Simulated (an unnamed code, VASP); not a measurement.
# Cross-check of HfSeS between VASP and the unnamed code

Aim: how closely do two programs agree when they are given the same cell, functional and k mesh? The cell is taken from a series of runs on this material, whose earlier steps may have relaxed, scaled, displaced or heated it; both programs get it as it stands.

Main program and level: unnamed code; plane waves, with VASP 6.6.1 beside it; PBEsol with D4.

## 1. Starting point

The structure is trigonal, space group P3m1 (No. 156). The conventional cell has a = 3.625 Å, b = 3.625 Å, c = 5.874 Å, α = 90.00°, β = 90.00°, γ = 120.00°. Hf has 3 S at 2.52 Å and 3 Se at 2.65 Å nearest. Nearest to Se lie 3 Hf at 2.65 Å. Nearest to S lie 3 Hf at 2.52 Å. Farther neighbours and most contacts between anions are not listed.

## 2. VASP: zone-centre phonons, PBEsol with D4

Second derivatives magnify differences that forces hide, and they need a tight electronic threshold.

Lines of VASP's logs that name or quote its potential files are left out.

Input file INCAR:

```
SYSTEM = HfSeS
PREC = Accurate
ENCUT = 500
EDIFF = 1E-08
NELM = 120
ISMEAR = 0
SIGMA = 0.01
LREAL = .FALSE.
ALGO = Normal
GGA = PS
IVDW = 13
NBANDS = 17
LASPH = .TRUE.
LORBIT = 11
LWAVE = .FALSE.
LCHARG = .FALSE.
ISIF = 2
IBRION = 6
NFREE = 2
POTIM = 0.015
NSW = 1
GGA_COMPAT = .FALSE.
EFERMI = MIDGAP
KPAR = 2
```

Input file POSCAR:

```
HfSeS
1.0
    3.6245334491     -0.0000002826      0.0000000000
   -1.8122664798      3.1389381851      0.0000000000
    0.0000000000      0.0000000000      5.8735382693
Hf Se S
1 1 1
Direct
    0.0000000000      0.0000000000      0.9872428838
    0.3333333333      0.6666666667      0.2646622925
    0.6666666667      0.3333333333      0.7480948238
```

Input file KPOINTS:

```
Automatic mesh
0
Gamma
12 12 6
0 0 0
```

PAW data sets: Hf_pv, Se and S (PBE family, release 64).

Command:

```sh
$ mpirun -np 2 vasp_std
```

Numbers of over 12 decimals in the logs are rounded to 6 here.

The log of the run:

```text
[banner, memory and clock lines left out]
running    2 mpi-ranks, on    1 nodes
 distrk:  each k-point on    1 cores,    2 groups
 distr:  one band on    1 cores,    1 groups

 POSCAR found type information on POSCAR HfSeS
 POSCAR found :  3 types and       3 ions
|                                                                             |
|               ----> ADVICE to this user running VASP <----                  |
|                                                                             |
|     You enforced a specific xc type in the INCAR file but a different       |
|     [... a line on the potential file left out ...]
|     I HOPE YOU KNOW WHAT YOU ARE DOING!                                     |
|                                                                             |

 LDA part: xc-table for (Slater+PW92), standard interpolation
 POSCAR, INCAR and KPOINTS ok, starting setup
 FFT: planning ... GRIDC
 FFT: planning ... GRID_SOFT
 FFT: planning ... GRID
 WAVECAR not read
 entering main loop
       N       E                     dE             d eps       ncg     rms          rms(c)
DAV:   1     0.862547241362E+02    0.86255E+02   -0.10637E+04  3400   0.112E+03
DAV:   2    -0.196688493162E+02   -0.10592E+03   -0.10303E+03  4521   0.235E+02
DAV:   3    -0.244713493199E+02   -0.48025E+01   -0.47878E+01  4514   0.434E+01
DAV:   4    -0.245203124917E+02   -0.48963E-01   -0.48938E-01  4689   0.513E+00
DAV:   5    -0.245211481433E+02   -0.83565E-03   -0.83546E-03  4651   0.616E-01    0.509E+01
DAV:   6    -0.232367623701E+02    0.12844E+01   -0.36046E+00  3943   0.913E+00    0.366E+01
DAV:   7    -0.231707592712E+02    0.66003E-01   -0.13929E+00  4449   0.688E+00    0.301E+00
DAV:   8    -0.231264806274E+02    0.44279E-01   -0.17725E-01  3935   0.256E+00    0.170E+00
DAV:   9    -0.231225987544E+02    0.38819E-02   -0.28913E-02  4529   0.979E-01    0.499E-01
DAV:  10    -0.231227586069E+02   -0.15985E-03   -0.25809E-03  4175   0.283E-01    0.241E-01
DAV:  11    -0.231228012444E+02   -0.42637E-04   -0.17636E-04  4599   0.847E-02    0.238E-01
DAV:  12    -0.231227750219E+02    0.26223E-04   -0.76927E-05  3980   0.488E-02    0.373E-02
DAV:  13    -0.231227753627E+02   -0.34082E-06   -0.79566E-06  4651   0.162E-02    0.991E-03
DAV:  14    -0.231227753137E+02    0.48980E-07   -0.34392E-07  4380   0.376E-03    0.302E-03
DAV:  15    -0.231227753134E+02    0.36994E-09   -0.41679E-08  4684   0.128E-03
   1 F= -.23647838E+02 E0= -.23647838E+02  d E =-.383501-152
[... from here on, the cycles between the ionic steps are left out ...]
   2 F= -.23647408E+02 E0= -.23647408E+02  d E =-.167121-143
   3 F= -.23647408E+02 E0= -.23647408E+02  d E =-.166551-143
   5 F= -.23646184E+02 E0= -.23646184E+02  d E =-.338459-137
   6 F= -.23647403E+02 E0= -.23647403E+02  d E =-.561797-144
   7 F= -.23647403E+02 E0= -.23647403E+02  d E =-.568575-144
   8 F= -.23646105E+02 E0= -.23646105E+02  d E =-.304355-127
   9 F= -.23647187E+02 E0= -.23647187E+02  d E =0.000000E+00
  10 F= -.23647249E+02 E0= -.23647249E+02  d E =-.666761-139
  11 F= -.23647249E+02 E0= -.23647249E+02  d E =-.666212-139
  12 F= -.23647431E+02 E0= -.23647431E+02  d E =-.323370-163
 Finite differences progress:
  Degree of freedom:   6/  6
  Displacement:        1/  2
  Total:              11/ 12
 bond charge predicted
       N       E                     dE             d eps       ncg     rms          rms(c)
DAV:   1    -0.231182562618E+02    0.41074E-02   -0.96873E-01  3403   0.448E+00    0.943E-01
DAV:   2    -0.231211699628E+02   -0.29137E-02   -0.37797E-02  4542   0.112E+00    0.494E-01
DAV:   3    -0.231210375231E+02    0.13244E-03   -0.78512E-04  4280   0.170E-01    0.217E-01
DAV:   4    -0.231210136498E+02    0.23873E-04   -0.15930E-04  4449   0.651E-02    0.734E-02
DAV:   5    -0.231210127659E+02    0.88384E-06   -0.12375E-05  4452   0.209E-02    0.195E-02
DAV:   6    -0.231210117630E+02    0.10029E-05   -0.21084E-06  4263   0.833E-03    0.130E-02
DAV:   7    -0.231210115932E+02    0.16982E-06   -0.14832E-06  3917   0.589E-03    0.406E-03
DAV:   8    -0.231210115711E+02    0.22054E-07   -0.24076E-07  4065   0.275E-03    0.116E-03
DAV:   9    -0.231210115813E+02   -0.10231E-07   -0.11799E-08  2351   0.740E-04    0.557E-04
DAV:  10    -0.231210115866E+02   -0.52648E-08   -0.29687E-09  1962   0.336E-04
  13 F= -.23646069E+02 E0= -.23646069E+02  d E =-.133862-141
 Finite differences progress:
  Degree of freedom:   6/  6
  Displacement:        2/  2
  Total:              12/ 12
```

Hardware: 2 MPI ranks of AMD EPYC 9R45 (Zen 5), shared host.

From OUTCAR (step 2):

```text
ion  position               nearest neighbor table
   1  0.000  0.000  0.987-   3 2.52   3 2.52   3 2.52   2 2.65   2 2.65   2 2.65
   2  0.333  0.667  0.265-   1 2.65   1 2.65   1 2.65
   3  0.667  0.333  0.748-   1 2.52   1 2.52   1 2.52

  LATTYP: Found a hexagonal cell.
 ALAT       =     3.6245334491
 C/A-ratio  =     1.6204949828

 Subroutine GETGRP returns: Found  6 space group operations
 (whereof  6 operations were pure point group operations)

The static configuration has the point symmetry C_3v.

 Found    100 irreducible k-points:

   k-points           NKPTS =    100   k-points in BZ     NKDIM =    100   number of bands    NBANDS=     17

   dimension x,y,z NGX =    28 NGY =   28 NGZ =   48
   dimension x,y,z NGXF=    56 NGYF=   56 NGZF=   96

   ENCUT  =  500.0 eV  36.75 Ry    6.06 a.u.   6.61  6.61 10.71*2*pi/ulx,y,z

   NELECT =      22.0000    total number of electrons

 k-points in reciprocal lattice and weights: Automatic mesh
   0.00000000  0.00000000  0.00000000       0.001
   0.08333333  0.00000000  0.00000000       0.007
   0.16666667  0.00000000  0.00000000       0.007
   0.25000000  0.00000000  0.00000000       0.007
   0.33333333  0.00000000  0.00000000       0.007
   0.41666667  0.00000000  0.00000000       0.007
   0.50000000  0.00000000  0.00000000       0.003
   0.08333333  0.08333333  0.00000000       0.007
   0.16666667  0.08333333  0.00000000       0.014
[...]
0.33333333  0.25000000  0.50000000       0.014
   0.33333333  0.33333333  0.50000000       0.002

 average (electrostatic) potential at core
       1 -38.6115       2 -53.5075       3 -87.2652

 E-fermi :   4.0735

 k-point     1 :       0.0000    0.0000    0.0000
  band No.  band energies     occupation
    ...
      7       0.8996      2.00000
      8       0.8996      2.00000
      9       3.7992      2.00000
     10       3.8957      2.00000
     11       3.8957      2.00000
     12       5.3986      0.00000
     13       5.3986      0.00000
     14       5.7324      0.00000
     15       8.5394      0.00000
     16       8.6688      0.00000
    ...

 k-point     2 :       0.0833    0.0000    0.0000
  band No.  band energies     occupation
    ...
      7       0.7742      2.00000
      8       0.9355      2.00000
      9       3.2267      2.00000
     10       3.6322      2.00000
     11       3.7763      2.00000
     12       5.4018      0.00000
     13       5.6809      0.00000
     14       5.9051      0.00000
     15       8.3273      0.00000
     16       8.6729      0.00000
    ...

 k-point     3 :       0.1667    0.0000    0.0000
  band No.  band energies     occupation
    ...
      7       0.4992      2.00000
      8       1.0223      2.00000
      9       2.0311      2.00000
     10       3.1726      2.00000
     11       3.5433      2.00000
     12       5.1759      0.00000
     13       6.1754      0.00000
     14       6.2582      0.00000
     15       8.4445      0.00000
     16       8.7784      0.00000
    ...

  DFT-D4 for vdW energy calculation

  Edisp (eV):   -0.52506

  Total      -0.29112    -0.29112    -0.35195    -0.00000     0.00000     0.00000
  in kB      -6.97983    -6.97983    -8.43833    -0.00000     0.00000     0.00000
  external pressure =       -7.47 kB  Pullay stress =        0.00 kB

  energy-cutoff  :      500.00
  volume of cell :       66.82
      direct lattice vectors                 reciprocal lattice vectors
     3.624533449 -0.000000283  0.000000000     0.275897590  0.159289519  0.000000000
    -1.812266480  3.138938185  0.000000000     0.000000025  0.318579082  0.000000000
     0.000000000  0.000000000  5.873538269     0.000000000  0.000000000  0.170255126

 POSITION                                       TOTAL-FORCE (eV/Angst)
 -----------------------------------------------------------------------------------
      0.00000      0.00000      5.79861         0.000000     -0.000000     -0.121124
      0.00000      2.09263      1.55450        -0.000000     -0.000000     -0.068711
      1.81227      1.04631      4.37896         0.000000      0.000000      0.189835
 -----------------------------------------------------------------------------------
    total drift:                                0.000000      0.000000      0.000168

  FREE ENERGIE OF THE ION-ELECTRON SYSTEM (eV)
  ---------------------------------------------------
  free  energy   TOTEN  =       -23.6460689100 eV

  energy  without entropy=      -23.6460689100  energy(sigma->0) =      -23.64606891

 Eigenvectors and eigenvalues of the dynamical matrix
 ----------------------------------------------------

   1 f  =    9.143520 THz    57.450428 2PiTHz  304.994984 cm-1    37.814542 meV
             X         Y         Z           dx          dy          dz
      0.000000  0.000000  5.798609     0.000000    0.000000   -0.344120
      0.000000  2.092625  1.554504     0.000000    0.000000   -0.078822
      1.812267  1.046313  4.393964    -0.000000   -0.000000    0.935611

   2 f  =    6.788362 THz    42.652536 2PiTHz  226.435381 cm-1    28.074397 meV
             X         Y         Z           dx          dy          dz
      0.000000  0.000000  5.798609     0.059226    0.158975   -0.000000
      0.000000  2.092625  1.554504     0.117082    0.314272    0.000000
      1.812267  1.046313  4.393964    -0.323515   -0.868379   -0.000000

   3 f  =    6.788362 THz    42.652536 2PiTHz  226.435381 cm-1    28.074397 meV
             X         Y         Z           dx          dy          dz
      0.000000  0.000000  5.798609    -0.158975    0.059226    0.000000
      0.000000  2.092625  1.554504    -0.314272    0.117082   -0.000000
      1.812267  1.046313  4.393964     0.868379   -0.323515    0.000000

   4 f  =    6.690979 THz    42.040662 2PiTHz  223.187042 cm-1    27.671654 meV
             X         Y         Z           dx          dy          dz
      0.000000  0.000000  5.798609    -0.000000   -0.000000   -0.514911
      0.000000  2.092625  1.554504    -0.000000   -0.000000    0.849104
      1.812267  1.046313  4.393964     0.000000    0.000000   -0.117852

   5 f  =    3.315651 THz    20.832850 2PiTHz  110.598216 cm-1    13.712425 meV
             X         Y         Z           dx          dy          dz
      0.000000  0.000000  5.798609     0.207977    0.558260    0.000000
      0.000000  2.092625  1.554504    -0.273683   -0.734632   -0.000000
      1.812267  1.046313  4.393964    -0.060973   -0.163667   -0.000000

   6 f  =    3.315651 THz    20.832850 2PiTHz  110.598216 cm-1    13.712425 meV
             X         Y         Z           dx          dy          dz
      0.000000  0.000000  5.798609    -0.558260    0.207977   -0.000000
      0.000000  2.092625  1.554504     0.734632   -0.273683    0.000000
      1.812267  1.046313  4.393964     0.163667   -0.060973   -0.000000

   7 f/i=    0.000595 THz     0.003741 2PiTHz    0.019860 cm-1     0.002462 meV
             X         Y         Z           dx          dy          dz
      0.000000  0.000000  5.798609     0.000000   -0.000000   -0.785142
      0.000000  2.092625  1.554504     0.000000   -0.000000   -0.522312
      1.812267  1.046313  4.393964     0.000000   -0.000000   -0.332780

   8 f/i=    0.000846 THz     0.005317 2PiTHz    0.028226 cm-1     0.003500 meV
             X         Y         Z           dx          dy          dz
      0.000000  0.000000  5.798609    -0.750657    0.229834   -0.000000
      0.000000  2.092625  1.554504    -0.499545    0.152949   -0.000000
      1.812267  1.046313  4.393964    -0.318212    0.097429   -0.000000

   9 f/i=    0.000846 THz     0.005317 2PiTHz    0.028226 cm-1     0.003500 meV
             X         Y         Z           dx          dy          dz
      0.000000  0.000000  5.798609    -0.229834   -0.750657    0.000000
      0.000000  2.092625  1.554504    -0.152949   -0.499545    0.000000
      1.812267  1.046313  4.393964    -0.097429   -0.318212    0.000000

 ELASTIC MODULI CONTR FROM IONIC RELAXATION (kBar)
 Direction    XX          YY          ZZ          XY          YZ          ZX
 --------------------------------------------------------------------------------
 XX        -459.6519   -279.6571   -615.4181     -0.0000    248.7598      0.0001
 YY        -279.6571   -459.6519   -615.4181     -0.0000   -248.7598     -0.0001
 ZZ        -615.4181   -615.4181  -1044.4171     -0.0000     -0.0000     -0.0000
 XY          -0.0000     -0.0000     -0.0000    -89.9974     -0.0001    248.7597
 YZ         248.7598   -248.7598     -0.0000     -0.0001   -702.5957     -0.0000
 ZX           0.0001     -0.0001     -0.0000    248.7597     -0.0000   -702.5947
 --------------------------------------------------------------------------------

 total charge
# of ion       s       p       d       tot
------------------------------------------
    1        0.313   6.524   1.494   8.331
    2        1.466   2.403   0.035   3.904
    3        1.337   2.405   0.000   3.742
--------------------------------------------------
tot          3.116  11.332   1.529  15.978

[... 3 further parts left out ...]
```

Harder data sets than Hf_pv exist (the GW ones), and pressures, volumes and forces can shift noticeably with them.

Levels, forces or a CONTCAR printed for this step are those of its last displaced cell, not of the structure at rest.

(Part 1 of 2 ends here.)

[Lines on the potential files, build, host, timing and source positions are cut from VASP's logs without a mark.]

[Logs are printed without paths, hosts, clocks, repeated set-up lines and the standing remarks that a program may print on its own settings, such as how far it seeks lower states.]

[Hosts, paths, dates, database ids (printed as entryN), source tags and the programs' standing remarks are cut or masked in the printed files.]

[VASP runs that did not converge can be left out without a line of their own.]
